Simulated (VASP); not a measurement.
# K2S: from the relaxed cell to its vibrations, part 2 of 2

What lattice, stiffness and vibrations does K2S have at one level of theory? The starting structure is a measured crystal structure from the Crystallography Open Database. All runs use LDA.

VASP 6.6.1.

So far. Step 3 (Elastic constants): The elastic tensor has C11 = 39.7, C12 = 15.6, C44 = 9.7 GPa; its Hill averages are a bulk modulus of 23.6 and a shear modulus of 10.6 GPa. Step 4 (Modes of the relaxed cell): The zone-centre modes at 31.089 Å³ an atom are T1u 182.2, T2g 133.9 cm⁻¹.

### Step 5. Modes at 0.97 of that volume

Level of this step: LDA; plane waves and PAW (K_sv, S) (VASP).

Shape and positions were first relaxed at this volume, in a run that isn't shown.

Contents of INCAR:

```
SYSTEM = K2S
PREC = Accurate
ENCUT = 500
EDIFF = 1E-08
NELM = 100
ISMEAR = 0
SIGMA = 0.03
LREAL = .FALSE.
ALGO = Normal
GGA = CA
NBANDS = 18
LORBIT = 11
LWAVE = .FALSE.
LCHARG = .FALSE.
KPAR = 4
IBRION = 8
LEPSILON = .TRUE.
LPEAD = .TRUE.
ISIF = 2
```

Contents of POSCAR:

```
K2S
1.0
    0.0000000000      3.5630668984      3.5630668984
    3.5630668984      0.0000000000      3.5630668984
    3.5630668984      3.5630668984      0.0000000000
K S
2 1
Direct
    0.7500000000      0.7500000000      0.7500000000
    0.2500000000      0.2500000000      0.2500000000
    0.0000000000      0.0000000000      0.0000000000
```

Contents of KPOINTS:

```
Automatic mesh
0
Gamma
10 10 10
0 0 0
```

The projector-augmented-wave data sets are K_sv and S (LDA family, release 64).

Started as:

```sh
$ mpirun -np 4 vasp_std
```

The log of the run:

```text
[... set-up lines as in an earlier step ...]
 entering main loop
       N       E                     dE             d eps       ncg     rms          rms(c)
DAV:   1     0.162607634749E+03    0.16261E+03   -0.10817E+04  1692   0.114E+03
DAV:   2     0.230881670243E+01   -0.16030E+03   -0.15483E+03  1816   0.342E+02
DAV:   3    -0.114281298263E+02   -0.13737E+02   -0.13690E+02  3036   0.748E+01
DAV:   4    -0.117774615263E+02   -0.34933E+00   -0.34909E+00  2460   0.112E+01
[...]
DAV:  15    -0.103997292697E+02    0.11795E-06   -0.39144E-07  2404   0.234E-03    0.660E-03
DAV:  16    -0.103997292438E+02    0.25889E-07   -0.10735E-07  2390   0.212E-03    0.994E-04
DAV:  17    -0.103997292442E+02   -0.44724E-09   -0.74960E-09  1300   0.562E-04
   1 F= -.10399729E+02 E0= -.10399729E+02  d E =-.148811E-15
 Linear response reoptimize wavefunctions to high precision
DAV:   1    -0.103997292445E+02   -0.26216E-09   -0.26018E-09  1716   0.286E-04
DAV:   2    -0.103997292446E+02   -0.70031E-10   -0.31124E-10  1112   0.103E-04
 Linear response to external field (no local field effect), progress :
[...]
RMM:  16    -0.312277986780E+00    0.78166E-08   -0.50955E-08 14916   0.916E-05    0.174E-05
 first order change of Fermi-energy  -0.15798E-05
 force on displaced ion       1 direction 1 :  -2.181   0.000   0.000
 Born effective charge ion    1 direction 1 :   0.945   0.000   0.000
 Linear response progress:
  Degree of freedom:   2/  2
       N       E                     dE             d eps       ncg     rms          rms(c)
RMM:   1    -0.115615537794E+00   -0.11562E+00   -0.14832E-02  7946   0.132E+00
RMM:   2    -0.111647018534E+00    0.39685E-02   -0.50083E-03  6612   0.331E-01    0.141E-01
RMM:   3    -0.112054326992E+00   -0.40731E-03   -0.52668E-04  6852   0.102E-01    0.773E-02
RMM:   4    -0.112544757258E+00   -0.49043E-03   -0.29058E-04  6596   0.669E-02    0.228E-02
[...]
RMM:  17    -0.112473955430E+00    0.15719E-08   -0.16180E-07  7150   0.350E-05    0.712E-07
RMM:  18    -0.112473955654E+00   -0.22380E-09   -0.16854E-07  6640   0.347E-05    0.283E-07
RMM:  19    -0.112473956023E+00   -0.36937E-09   -0.17630E-07  5977   0.346E-05    0.860E-08
 first order change of Fermi-energy   0.10161E-01
 force on displaced ion       3 direction 1 :  -3.123   0.000   0.000
 Born effective charge ion    3 direction 1 :  -1.889   0.000   0.000
 Born effective charges drift removed
 Linear response finished
```

It took 4.6 min on 4 MPI ranks of Intel Xeon 6975P-C (Granite Rapids), shared host; peak memory 3.5 GiB.

Parts of OUTCAR (step 5):

```text
  Total        0.4335148      0.4335148      0.4335148     -0.0000000     -0.0000000      0.0000000
  in kB        7.6773724      7.6773724      7.6773724     -0.0000000     -0.0000000      0.0000000
  external PRESSURE =       7.6773724 kB  Pullay stress =       0.0000000 kB

 POSITION                                       TOTAL-FORCE (eV/Angst)
 -----------------------------------------------------------------------------------
      5.34460      5.34460      5.34460         0.000000      0.000000     -0.000000
      1.78153      1.78153      1.78153         0.000000     -0.000000      0.000000
      0.00000      0.00000      0.00000        -0.000000      0.000000     -0.000000
 -----------------------------------------------------------------------------------
    total drift:                               -0.000000     -0.000000      0.000000

 MACROSCOPIC STATIC DIELECTRIC TENSOR (including local field effects in DFT)
 ------------------------------------------------------
           3.251401     0.000000    -0.000000
           0.000000     3.251401    -0.000000
           0.000000     0.000000     3.251401
 ------------------------------------------------------

 MACROSCOPIC STATIC DIELECTRIC TENSOR IONIC CONTRIBUTION
 ------------------------------------------------------
           2.287366    -0.000000     0.000000
          -0.000000     2.287366     0.000000
           0.000000     0.000000     2.287366
 ------------------------------------------------------

[... 1 part as in an earlier step ...]

[... 1 further part left out ...]
```

The zone-centre modes at 30.156 Å³ an atom are T1u 193.2, T2g 139.6 cm⁻¹.

### Step 6. Modes at 1.03 of that volume

Shape and positions were first relaxed at this volume, in a run that isn't shown.

INCAR is that of step 5.

Contents of POSCAR:

```
K2S
1.0
    0.0000000000      3.6350674465      3.6350674465
    3.6350674465      0.0000000000      3.6350674465
    3.6350674465      3.6350674465      0.0000000000
K S
2 1
Direct
    0.7500000000      0.7500000000      0.7500000000
    0.2500000000      0.2500000000      0.2500000000
    0.0000000000      0.0000000000      0.0000000000
```

KPOINTS is that of step 5.

Started as:

```sh
$ mpirun -np 4 vasp_std
```

The log of the run:

```text
[... set-up lines as in an earlier step ...]
 entering main loop
       N       E                     dE             d eps       ncg     rms          rms(c)
DAV:   1     0.159796667843E+03    0.15980E+03   -0.10668E+04  1692   0.112E+03
DAV:   2     0.265086366377E+01   -0.15715E+03   -0.15258E+03  1824   0.338E+02
DAV:   3    -0.114427883104E+02   -0.14094E+02   -0.14045E+02  3022   0.746E+01
DAV:   4    -0.117833650638E+02   -0.34058E+00   -0.34036E+00  2476   0.111E+01
[...]
DAV:  14    -0.104015450745E+02   -0.13975E-06   -0.15577E-06  2284   0.993E-03    0.866E-03
DAV:  15    -0.104015449824E+02    0.92023E-07   -0.49381E-07  2718   0.291E-03    0.537E-03
DAV:  16    -0.104015449804E+02    0.20800E-08   -0.84652E-08  1950   0.131E-03
   1 F= -.10401545E+02 E0= -.10401545E+02  d E =-.116646E-20
 Linear response reoptimize wavefunctions to high precision
DAV:   1    -0.104015449798E+02    0.59345E-09   -0.92475E-09  2220   0.505E-04
DAV:   2    -0.104015449798E+02   -0.22965E-10   -0.31407E-10  1216   0.118E-04
 Linear response to external field (no local field effect), progress :
[...]
RMM:  16    -0.312946850185E+00    0.82773E-08   -0.49970E-08 15126   0.194E-04    0.182E-05
 first order change of Fermi-energy   0.36706E-05
 force on displaced ion       1 direction 1 :  -1.813   0.000   0.000
 Born effective charge ion    1 direction 1 :   0.955   0.000   0.000
 Linear response progress:
  Degree of freedom:   2/  2
       N       E                     dE             d eps       ncg     rms          rms(c)
RMM:   1    -0.114808108064E+00   -0.11481E+00   -0.52440E-03  7884   0.130E+00
RMM:   2    -0.111536034136E+00    0.32721E-02   -0.49320E-03  6588   0.318E-01    0.128E-01
RMM:   3    -0.111905350727E+00   -0.36932E-03   -0.48487E-04  6882   0.985E-02    0.693E-02
RMM:   4    -0.112361578724E+00   -0.45623E-03   -0.27342E-04  6552   0.640E-02    0.219E-02
[...]
RMM:  11    -0.112295812047E+00    0.10514E-06   -0.19218E-06  9420   0.261E-04    0.246E-05
RMM:  12    -0.112295818001E+00   -0.59540E-08    0.10171E-06  9619   0.171E-04    0.262E-05
RMM:  13    -0.112295813283E+00    0.47179E-08   -0.65515E-08  8986   0.137E-04    0.109E-05
 first order change of Fermi-energy  -0.16045E-01
 force on displaced ion       3 direction 1 :  -2.457   0.000   0.000
 Born effective charge ion    3 direction 1 :  -1.911   0.000   0.000
 Born effective charges drift removed
 Linear response finished
```

Wall time 4.2 min (4 MPI ranks); peak memory 3.6 GiB; 16 min of CPU time.

From OUTCAR (step 6):

```text
  Total       -0.3958889     -0.3958889     -0.3958889      0.0000000      0.0000000      0.0000000
  in kB       -6.6026232     -6.6026232     -6.6026232      0.0000000      0.0000000      0.0000000
  external PRESSURE =      -6.6026232 kB  Pullay stress =       0.0000000 kB

 POSITION                                       TOTAL-FORCE (eV/Angst)
 -----------------------------------------------------------------------------------
      5.45260      5.45260      5.45260         0.000000      0.000000      0.000000
      1.81753      1.81753      1.81753        -0.000000     -0.000000     -0.000000
      0.00000      0.00000      0.00000        -0.000000     -0.000000      0.000000
 -----------------------------------------------------------------------------------
    total drift:                               -0.000000     -0.000000      0.000000

 MACROSCOPIC STATIC DIELECTRIC TENSOR (including local field effects in DFT)
 ------------------------------------------------------
           3.231617    -0.000000     0.000000
          -0.000000     3.231617     0.000000
          -0.000000    -0.000000     3.231617
 ------------------------------------------------------

 MACROSCOPIC STATIC DIELECTRIC TENSOR IONIC CONTRIBUTION
 ------------------------------------------------------
           2.793891    -0.000000     0.000000
           0.000000     2.793891     0.000000
           0.000000     0.000000     2.793891
 ------------------------------------------------------

[... 1 part as in an earlier step ...]

[... 1 further part left out ...]
```

The zone-centre modes at 32.022 Å³ an atom are T1u 171.5, T2g 129.0 cm⁻¹.

### Step 7. All runs side by side

```
                         run  volume (Å³/atom)    T1u    T2g  core minutes
                  relaxation            31.089      -      -          0.36
           elastic constants            31.089      -      -          14.9
   modes of the relaxed cell            31.089  182.2  133.9          18.7
modes at 0.97 of that volume            30.156  193.2  139.6          18.5
modes at 1.03 of that volume            32.022  171.5  129.0          16.7
```

Modes are in cm⁻¹, degenerate ones as one, matched by symmetry and order. A number in brackets counts the listed modes of one symmetry from the lowest. The symmetry labels come from an automatic analysis and can be wrong where levels nearly coincide. Core minutes are wall time times ranks of the run shown, on a shared host.

### Step 8. What came out

| Item | Value |
| --- | --- |
| relaxed volume | 31.09 Å³/atom |
| bulk modulus from two volumes | 23.6 GPa |
| Hill shear modulus | 10.6 GPa |
| mode T1u | 182.2 cm⁻¹ |
| mode T2g | 133.9 cm⁻¹ |
| Grüneisen parameter of T1u | 1.98 |
| Grüneisen parameter of T2g | 1.32 |

**Reading.** At the LDA level K2S relaxes to 31.09 Å³ an atom. The bulk modulus is 23.6 GPa from the pressures at two volumes and 23.6 GPa as the Hill average of the elastic tensor, so the two routes agree. The mode Grüneisen parameters, from the cells at 0.97 and 1.03 of the volume, run from 1.32 (T2g) to 1.98 (T1u). The dielectric constants and Born charges in the logs aren't compared here; at a small gap they can be far off, and in a run without a gap they mean nothing. The frequencies are harmonic, and the splitting of polar modes by their long-range field is left out. All values are for a static lattice. Further runs on this material are not shown.

[Lines on the potential files, build, host, timing and source positions are cut from VASP's logs without a mark.]

[Logs are printed without paths, hosts, clocks, repeated set-up lines and the standing remarks that a program may print on its own settings, such as how far it seeks lower states.]

[Hosts, paths, dates, database ids (printed as entryN), source tags and the programs' standing remarks are cut or masked in the printed files.]
